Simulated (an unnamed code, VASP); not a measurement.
# Cross-check of GeSe between VASP and the unnamed code

Aim: how closely do two programs agree when they are given the same cell, functional and k mesh? The cell is taken from a series of runs on this material, whose earlier steps may have relaxed, scaled, displaced or heated it; both programs get it as it stands.

Main program and level: unnamed code; plane waves, with VASP 6.6.1 beside it; PBEsol.

### 1. Starting point

The structure is orthorhombic, space group Imm2 (No. 44). The conventional cell has a = 3.908 Å, b = 5.574 Å, c = 4.010 Å, α = 90.00°, β = 90.00°, γ = 90.00°. Nearest to Ge lie 6 Se at 2.65 to 2.96 Å. Nearest to Se lie 6 Ge at 2.65 to 2.96 Å. Farther neighbours and most contacts between anions are not listed.

### 2. The unnamed code: relaxation of cell and atoms, PBEsol

The unnamed code runs on its PAW soft_1 files.

The relaxed volume is the usual yardstick between codes: in a stiff, nearly cubic crystal its relative difference is about their pressure difference at one cell divided by the bulk modulus.

The input, input.yaml:

```yaml
crystal:
  lattice:
    - [-1.9538496103, 2.7868347019, 2.0047508834]
    - [1.9538496103, -2.7868347019, 2.0047508834]
    - [1.9538496103, 2.7868347019, -2.0047508834]
  atoms:
    - { symbol: Ge, position: [0.0283565085, 0.0283565085, 0.0] }
    - { symbol: Se, position: [0.473277035, 0.973277035, 0.5] }
kpoints:
  mp_grid: { grid: [12, 12, 12] }
hamiltonian:
  xc: pbesol
  pseudopotentials: { kind: paw, paw: { folder: soft_1 }, xc_functional: pbe }
scf:
  occupations: { method: fixed }
output:
  forces: true
  stress: true
  eigenvalues: true
relax:
  adjacent_minimum: "off"
  f_tol: 0.001
  max_steps: 60
  cell: { stress_tol: 0.01 }
```

Command:

```bash
$ dft run input.yaml --threads 4 --pin off --max-ram 10240MiB --backend cpu --events-out ev --progress --plain --runs-dir out
```

Numbers of over 12 decimals in the logs are rounded to 6 here.

Output:

```text
Engine: dft, x86_64-unknown-linux-gnu
Pseudopotentials: kind: paw
Pseudopotential: Ge, paw, valence charge 14, recommended cutoff 420 eV (normal), soft_1/Ge.paw
Pseudopotential: Se, paw, valence charge 16, recommended cutoff 420 eV (normal), soft_1/Se.paw
Functional definition: PBEsol
  exchange = pbesol_x
  correlation = pbesol_c
Crystal: 2 atoms, lattice volume = 43.664 Å³
Basis set: ecut = 420 eV, 881 PW (Γ), exchange–correlation on 54×54×54 points (8 copies of the dense FFT grid, shifted against one another)
Bands: 19, of which v1, the nominal top of the filled ones, is band 15 counted from 1 (14 counted from 0)
Symmetry: 4 space group operations
Space group: Imm2 (ITA 44), of the structure as read, at distance tolerance 3.5e-5 Å
k-points: 280 of 1728 (time reversal used)
Non-local potential: Ge, projectors of the file, l = 0: 2, l = 1: 2, l = 2: 3, l = 3: 1
Non-local potential: Se, projectors of the file, l = 0: 2, l = 1: 2, l = 2: 3, l = 3: 1
PAW form: soft (Blöchl's): semilocal exchange-correlation on the pseudo side does not see the compensation charge
PAW frozen core: Ge, regenerated for the run's functional, and the local potential with it (the file was generated under x = pbe(κ = 0.804, μ = 0.219515), c = pbe(β = 0.066725))
PAW frozen core: Se, regenerated for the run's functional, and the local potential with it (the file was generated under x = pbe(κ = 0.804, μ = 0.219515), c = pbe(β = 0.066725))
PAW one-centre angular grid: Ge, 590 points (default); XC on 64 Gauss nodes
PAW one-centre angular grid: Se, 590 points (default); XC on 64 Gauss nodes
Initial density: superposition of atomic densities (chi_scale 0.1, normalization cell, long waves kept (reshape's long-wave potential 0.00 eV rms))
Initial wavefunctions: pseudopotential atomic-orbital guess
Functional: x = pbesol(κ = 0.804, μ = 0.123457), c = pbesol(β = 0.046)
SCF iter   1: F=—  HF=-9678.391360 eV  |F-HF|=—  |Δ(HF+E_count)|=         —  Δρ=3.15e-2  dr2=5.17e-1  ethr=3.10e-3  ⟨swp⟩=4.2  Hψ=21195  notcnv=0  defer=203
preconditioner: auto → none  [insulator: Δε(μ)=0.227 eV  Ē_g=10.113 eV  n_scr=14 (ndim 8)  ℏωp=17.8 eV  f_vac=0.000  ε∞_Penn≈4.1]
SCF iter   2: F=—  HF=-9678.237846 eV  |F-HF|=—  |Δ(HF+E_count)|=   1.54e-1  Δρ=1.31e-2  dr2=8.33e-2  ethr=1.72e-3  ⟨swp⟩=3.8  Hψ=11786  notcnv=0  defer=428
SCF iter   3: F=—  HF=-9678.211348 eV  |F-HF|=—  |Δ(HF+E_count)|=   2.65e-2  Δρ=6.72e-3  dr2=1.19e-2  ethr=2.78e-4  ⟨swp⟩=3.2  Hψ=10102  notcnv=0  defer=550
SCF iter   4: F=—  HF=-9678.209078 eV  |F-HF|=—  |Δ(HF+E_count)|=   2.27e-3  Δρ=8.76e-4  dr2=2.20e-4  ethr=3.95e-5  ⟨swp⟩=3.0  Hψ=10083  notcnv=0  defer=549
SCF iter   5: F=—  HF=-9678.209182 eV  |F-HF|=—  |Δ(HF+E_count)|=   1.03e-4  Δρ=1.97e-4  dr2=6.86e-6  ethr=7.32e-7  ⟨swp⟩=2.0  Hψ=10079  notcnv=0  defer=560
SCF iter   6: F=—  HF=-9678.209191 eV  |F-HF|=—  |Δ(HF+E_count)|=   9.70e-6  Δρ=2.47e-5  dr2=3.45e-7  ethr=2.29e-8  ⟨swp⟩=2.0  Hψ=9520  notcnv=0  defer=290
SCF iter   7: F=-9678.209191 eV  HF=-9678.209191 eV  |F-HF|=2.04e-8  |Δ(HF+E_count)|=   2.55e-7  Δρ=4.31e-6  dr2=1.24e-8  ethr=3.33e-10  ⟨swp⟩=6.0  Hψ=26400  notcnv=0
SCF 1 converged in 7 iterations: F = -9678.209191 eV  dr2 = 1.24e-8
  greatest PAW one-centre occupation: 1.000 electrons in one spin orbital (limit 2), on the Se atom at site 1 (counted from 0), in its partial waves of l = 2
relax step   1: F+E_penalty+E_count = -9678.20919108 eV  Δ(F+E_penalty+E_count) = +0.000e0 eV  max|allowed force component| = 5.821e-4 eV/Å  Δτ_max = 0.0000 Å  P = -0.014 GPa  Ω = 43.664 Å³  (7 SCF iters, dr2 threshold 1.00e-7 eV, accepted)
[...]
relax step   2: F+E_penalty+E_count = -9678.20919491 eV  Δ(F+E_penalty+E_count) = -3.832e-6 eV  max|allowed force component| = 1.444e-3 eV/Å  Δτ_max = 0.0002 Å  P = +0.008 GPa  Ω = 43.646 Å³  energy of the carried Pulay correction = +2.214e-6 eV  (4 SCF iters, dr2 threshold 1.28e-9 eV, accepted)
[...]
relax step   3: F+E_penalty+E_count = -9678.20919530 eV  Δ(F+E_penalty+E_count) = -3.879e-7 eV  max|allowed force component| = 9.948e-4 eV/Å  Δτ_max = 0.0002 Å  P = +0.003 GPa  Ω = 43.647 Å³  energy of the carried Pulay correction = +2.089e-6 eV  (4 SCF iters, dr2 threshold 2.52e-10 eV, accepted)
[...]
relax step   4: F+E_penalty+E_count = -9678.20919377 eV  Δ(F+E_penalty+E_count) = +1.530e-6 eV  max|allowed force component| = 9.990e-4 eV/Å  Δτ_max = 0.0000 Å  P = +0.003 GPa  Ω = 43.647 Å³  stress off target by 4.56e-3 GPa  SCF on the basis re-selected at this cell (its energy is not comparable with the rows above)  (5 SCF iters)
basis re-selected at this cell: Δ(F+E_penalty+E_count) = +1.530e-6 eV, ΔP = -0.000 GPa vs the last step (what re-selecting the basis moved, of the pressure what is left beyond the Pulay correction that the steps carried, after the strain that the cell walked since its last selection, with what the two solves' SCF thresholds leave and, on support functions, any second-order correction that the steps lacked; it is no m [...]
SCF converged after 5 iterations
Free energy (F): -9678.209194 eV
Harris-Foulkes:  -9678.209194 eV  (|F-HF|=1.82e-12)
Internal energy: -9678.209194 eV  (E = F + TS)
E sigma→0 (E₀):  -9678.209194 eV
Fermi energy:    9.479208 eV
--- Per-component energies (eV) ---
  E_band       = -510.101325
  E_kinetic    = 201.968518
  E_local      = -4539.955359  (includes V_loc(G=0)·N_el)
  E_nonlocal   = -138.766049
  E_hartree    = 2295.645200
  E_xc         = -156.394390
  E_vxc        = -156.113724  (∫ρ·V_xc dr)
  E_paw        = -4051.751059  (= ΣΔE_a)
  E_vpaw       = -468.524721  (= ΣTr[D̂ρ^β])
  E_aug_tail   = -0.000353  (compensation charges beyond the density's cutoff)
  E_ewald      = -3290.882090
  E_core_change = 1.926390  (= ΣΔE_core)
  E_smearing   = -0.000000  (= −TS)
  E_closure    = 0.000000  (closes the sum)
  Σ components = -9678.209194   (vs F -9678.209194, Δ=0.00e0)
--- Forces (eV/Å), atoms counted from 1 ---
  atom   1  Ge     0.00000000     0.00000000    -0.00099914
  atom   2  Se     0.00000000     0.00000000     0.00099890
  max |Σ_I F_I| component: 2.38e-7 eV/Å
--- Stress (GPa, compression-positive) ---
        0.004560       0.000000       0.000000
        0.000000       0.001164       0.000000
        0.000000       0.000000       0.004371
  P = ⅓ Tr σ = 0.0034 GPa (0.034 kbar)
--- Band table (eV; the first three rows and the last of 280) ---
  k-point 0: bands = [... 11 lower, 4.1489, 7.0910, 7.1501, 7.1863, 13.2103, 13.2547, 13.6406, 15.5929]
  k-point 1: bands = [... 11 lower, 3.7617, 7.0560, 7.1633, 7.4501, 12.8671, 13.0506, 13.3257, 15.4624]
  k-point 2: bands = [... 11 lower, 2.8903, 7.0417, 7.1468, 7.9482, 12.1796, 12.3789, 12.5863, 15.4383]
  k-point 279: bands = [... 11 lower, 2.1556, 2.9743, 5.2911, 5.2972, 11.7836, 15.2740, 15.7415, 16.5958]
--- Relaxed structure (3 steps of the walk, 3 accepted, 1 SCFs on fresh bases) ---
  F+E_penalty+E_count = -9678.20919377 eV   max|allowed force component| = 9.990e-4 eV/Å   (the final SCF, on the basis selected at the relaxed cell)
  cell:  # Å, volume = 43.6473 Å³
    - [-1.954206, 2.786433, 2.003910]
    - [1.954206, -2.786433, 2.003910]
    - [1.954206, 2.786433, -2.003910]
  atoms:
    - { symbol: Ge, position: [0.028271, 0.028271, 0.0] }
    - { symbol: Se, position: [0.473363, 0.973363, 0.5] }
```

Elapsed: 11 s, on 4 threads of Intel Xeon 6975P-C (Granite Rapids), shared host; peak memory 0.63 GiB.

In the SCF lines HF is the Harris–Foulkes energy and dr2 the Hartree energy of the density residual, in eV; the loop may stop once dr2 is under the threshold and the program's other checks hold. Hψ counts applications of the Hamiltonian.

### 3. VASP: relaxation of cell and atoms, PBEsol

The same cell, functional and mesh now go to VASP, with its own data sets.

Lines of VASP's logs that name or quote its potential files are left out.

The input, INCAR:

```
SYSTEM = GeSe
PREC = Accurate
ENCUT = 500
EDIFF = 1E-07
NELM = 120
ISMEAR = 0
SIGMA = 0.01
LREAL = .FALSE.
ALGO = Normal
GGA = PS
NBANDS = 16
LORBIT = 11
LWAVE = .FALSE.
LCHARG = .FALSE.
ISIF = 3
IBRION = 2
NSW = 80
EDIFFG = -0.005
LASPH = .TRUE.
GGA_COMPAT = .FALSE.
NELMIN = 4
EFERMI = MIDGAP
KPAR = 2
```

The input, POSCAR:

```
GeSe
1.0
   -1.9538500000      2.7868350000      2.0047510000
    1.9538500000     -2.7868350000      2.0047510000
    1.9538500000      2.7868350000     -2.0047510000
Ge Se
1 1
Direct
    0.0283563894      0.0283563894      0.0000000000
    0.4732769805      0.9732769805      0.5000000000
```

The input, KPOINTS:

```
Automatic mesh
0
Gamma
12 12 12
0 0 0
```

PAW data sets: Ge_d and Se (PBE family, release 64).

Command:

```bash
$ mpirun -np 2 vasp_std
```

Output:

```text
[banner, memory and clock lines left out]
running    2 mpi-ranks, on    1 nodes
 distrk:  each k-point on    1 cores,    2 groups
 distr:  one band on    1 cores,    1 groups

 POSCAR found type information on POSCAR GeSe
 POSCAR found :  2 types and       2 ions
|                                                                             |
|               ----> ADVICE to this user running VASP <----                  |
|                                                                             |
|     You enforced a specific xc type in the INCAR file but a different       |
|     [... a line on the potential file left out ...]
|     I HOPE YOU KNOW WHAT YOU ARE DOING!                                     |
|                                                                             |

 LDA part: xc-table for (Slater+PW92), standard interpolation
 POSCAR, INCAR and KPOINTS ok, starting setup
 FFT: planning ... GRIDC
 FFT: planning ... GRID_SOFT
 FFT: planning ... GRID
 WAVECAR not read
 entering main loop
       N       E                     dE             d eps       ncg     rms          rms(c)
DAV:   1     0.113987028455E+03    0.11399E+03   -0.98876E+03  9624   0.264E+03
DAV:   2     0.374421500788E+01   -0.11024E+03   -0.10681E+03 10064   0.489E+02
DAV:   3    -0.904178516504E+01   -0.12786E+02   -0.12742E+02 10784   0.101E+02
DAV:   4    -0.934430268400E+01   -0.30252E+00   -0.30247E+00 11168   0.160E+01
DAV:   5    -0.934887002107E+01   -0.45673E-02   -0.45673E-02 11248   0.230E+00    0.329E+00
DAV:   6    -0.927759865823E+01    0.71271E-01   -0.17485E-01 13888   0.332E+00    0.201E+00
DAV:   7    -0.927446194090E+01    0.31367E-02   -0.30316E-02 11128   0.956E-01    0.817E-01
DAV:   8    -0.927430318357E+01    0.15876E-03   -0.33794E-03 11984   0.644E-01    0.523E-02
DAV:   9    -0.927430511822E+01   -0.19346E-05   -0.35109E-04 12640   0.226E-01    0.389E-02
DAV:  10    -0.927430958804E+01   -0.44698E-05   -0.36125E-05 11080   0.404E-02    0.746E-03
DAV:  11    -0.927431025377E+01   -0.66573E-06   -0.53766E-06 12312   0.306E-02    0.347E-03
DAV:  12    -0.927431011546E+01    0.13831E-06   -0.50507E-07 11240   0.573E-03    0.746E-04
DAV:  13    -0.927431008587E+01    0.29590E-07   -0.36515E-08  6560   0.226E-03
   1 F= -.92743101E+01 E0= -.92743101E+01  d E =-.927431E+01
 curvature:   0.00 expect dE= 0.000E+00 dE for cont linesearch  0.000E+00
 trial: gam= 0.00000 g(F)=  0.424E-05 g(S)=  0.591E-05 ort = 0.000E+00 (trialstep = 0.100E+01)
 search vector abs. value=  0.102E-04
 bond charge predicted
       N       E                     dE             d eps       ncg     rms          rms(c)
DAV:   1    -0.927436989266E+01   -0.59777E-04   -0.14034E-03 11544   0.522E-01    0.453E-02
DAV:   2    -0.927433201198E+01    0.37881E-04   -0.95200E-05 11896   0.141E-01    0.232E-02
DAV:   3    -0.927431791343E+01    0.14099E-04   -0.28549E-05 12672   0.835E-02    0.437E-03
DAV:   4    -0.927431703283E+01    0.88061E-06   -0.21197E-06 11568   0.204E-02    0.208E-03
DAV:   5    -0.927431686314E+01    0.16969E-06   -0.16470E-07  9296   0.483E-03    0.824E-04
DAV:   6    -0.927431685543E+01    0.77075E-08   -0.12539E-08  5160   0.155E-03
   2 F= -.92743169E+01 E0= -.92743169E+01  d E =-.676956E-05
 trial-energy change:   -0.000007  1 .order   -0.000006   -0.000010   -0.000002
 step:   1.1520(harm=  1.2423)  dis= 0.00037  next Energy=    -9.274317 (dE=-0.692E-05)
 reached required accuracy - stopping structural energy minimisation
```

Hardware: 2 MPI ranks of Intel Xeon Platinum 8375C at 2.90GHz (Ice Lake), shared host.

From OUTCAR (step 3):

```text
ion  position               nearest neighbor table
   1  0.028  0.028  0.000-   2 2.65   2 2.65   2 2.80   2 2.80
   2  0.473  0.973  0.500-   1 2.65   1 2.65   1 2.80   1 2.80

  LATTYP: Found a body centered orthorhombic cell.
 ALAT       =     3.9077000000
 B/A-ratio  =     1.0260516416
 C/A-ratio  =     1.4263300663

 Subroutine GETGRP returns: Found  4 space group operations
 (whereof  4 operations were pure point group operations)

The static configuration has the point symmetry C_2v.

 Found    280 irreducible k-points:

   k-points           NKPTS =    280   k-points in BZ     NKDIM =    280   number of bands    NBANDS=     16

   dimension x,y,z NGX =    30 NGY =   30 NGZ =   30
   dimension x,y,z NGXF=    60 NGYF=   60 NGZF=   60

   ENCUT  =  500.0 eV  36.75 Ry    6.06 a.u.   7.20  7.20  7.20*2*pi/ulx,y,z

   NELECT =      20.0000    total number of electrons

 k-points in reciprocal lattice and weights: Automatic mesh
   0.00000000  0.00000000  0.00000000       0.001
   0.08333333  0.00000000 -0.00000000       0.002
   0.16666667  0.00000000 -0.00000000       0.002
   0.25000000  0.00000000  0.00000000       0.002
   0.33333333  0.00000000 -0.00000000       0.002
   0.41666667  0.00000000  0.00000000       0.002
   0.50000000  0.00000000  0.00000000       0.001
   0.00000000  0.08333333 -0.00000000       0.002
   0.08333333  0.08333333 -0.00000000       0.005
[...]
-0.41666667 -0.41666667  0.41666667       0.001
   0.50000000  0.50000000  0.50000000       0.001

 average (electrostatic) potential at core
       1 -74.1615       2 -53.4450

 E-fermi :   5.2974

 k-point     1 :       0.0000    0.0000    0.0000
  band No.  band energies     occupation
    ...
      6      -9.8438      2.00000
      7      -0.1082      2.00000
      8       2.8348      2.00000
      9       2.8967      2.00000
     10       2.9308      2.00000
     11       8.9496      0.00000
     12       8.9928      0.00000
     13       9.3799      0.00000
     14      11.3373      0.00000
     15      11.5248      0.00000
    ...

 k-point     2 :       0.0833    0.0000   -0.0000
  band No.  band energies     occupation
    ...
      6      -9.7756      2.00000
      7      -0.5052      2.00000
      8       2.8852      2.00000
      9       2.8918      2.00000
     10       3.1589      2.00000
     11       8.6047      0.00000
     12       8.7984      0.00000
     13       9.0108      0.00000
     14      11.3759      0.00000
     15      11.5233      0.00000
    ...

 k-point     3 :       0.1667    0.0000   -0.0000
  band No.  band energies     occupation
    ...
      6      -9.5765      2.00000
      7      -1.3830      2.00000
      8       2.8837      2.00000
      9       2.9099      2.00000
     10       3.6747      2.00000
     11       7.9400      0.00000
     12       8.1601      0.00000
     13       8.2447      0.00000
     14      11.3387      0.00000
     15      11.9752      0.00000
    ...

  Total        0.0005911     -0.0007901     -0.0068216      0.0000000      0.0000000      0.0000000
  in kB        0.0216759     -0.0289760     -0.2501685      0.0000000      0.0000000      0.0000000
  external PRESSURE =      -0.0858229 kB  Pullay stress =       0.0000000 kB

  energy-cutoff  :      500.00
  volume of cell :       43.69
      direct lattice vectors                 reciprocal lattice vectors
    -1.954530031  2.787103044  2.004972539     0.000000000  0.179397745  0.249379974
     1.954530031 -2.787103044  2.004972539     0.255815972  0.000000000  0.249379974
     1.954530031  2.787103044 -2.004972539     0.255815972  0.179397745  0.000000000

 POSITION                                       TOTAL-FORCE (eV/Angst)
 -----------------------------------------------------------------------------------
      0.00000      0.00000      0.11339        -0.000000      0.000000     -0.004071
      1.95453      0.00000      1.89813         0.000000     -0.000000      0.004071
 -----------------------------------------------------------------------------------
    total drift:                               -0.000002     -0.000001      0.001549

  FREE ENERGIE OF THE ION-ELECTRON SYSTEM (eV)
  ---------------------------------------------------
  free  energy   TOTEN  =        -9.2743168554 eV

  energy  without entropy=       -9.2743168554  energy(sigma->0) =       -9.27431686

 reached required accuracy - stopping structural energy minimisation

 total charge
# of ion       s       p       d       tot
------------------------------------------
    1        1.340   0.753  10.028  12.121
    2        1.479   2.280   0.040   3.799
--------------------------------------------------
tot          2.819   3.033  10.068  15.919

[... 3 further parts left out ...]
```

### 4. Comparison

Known differences besides the potentials themselves: fixed occupations in the unnamed code, narrow Gaussian smearing in VASP; the data sets hold 30 valence electrons in the unnamed code (on its PAW soft_1 files) and 20 in VASP; the cutoff is 420 eV in the unnamed code and 500 eV in VASP; the unnamed code makes its cores anew for this functional, VASP keeps those of its PBE data sets; the unnamed code adds a Pulay correction to the stress that steers its cell, VASP none. Total energies have different zeros and are not compared.

The two programs side by side:

```tsv
quantity	unnamed code	VASP	difference
volume (Å³)	43.65	43.69	-0.09 %
edge a after relaxation, in the typed setting (Å)	3.950	3.951	-0.03 %
```

### 5. What came out

```
difference in volume (relaxation of cell and atoms, PBEsol) : -0.094 %
```

**Reading.** The difference in volume is -0.094 % (relaxation of cell and atoms, PBEsol), within the 1.2 % picked in this series as the mark of a large difference, as far as the stopping tolerances let one tell. The data sets hold unlike numbers of valence electrons (30 in the unnamed code and 20 in VASP), so part of the differences may come from the potentials. How closely two codes agree says nothing of how well the functional describes the real material.

[Lines on the potential files, build, host, timing and source positions are cut from VASP's logs without a mark.]

[Logs are printed without paths, hosts, clocks, repeated set-up lines and the standing remarks that a program may print on its own settings, such as how far it seeks lower states.]

[Hosts, paths, dates, database ids (printed as entryN), source tags and the programs' standing remarks are cut or masked in the printed files.]

[VASP runs that did not converge can be left out without a line of their own.]
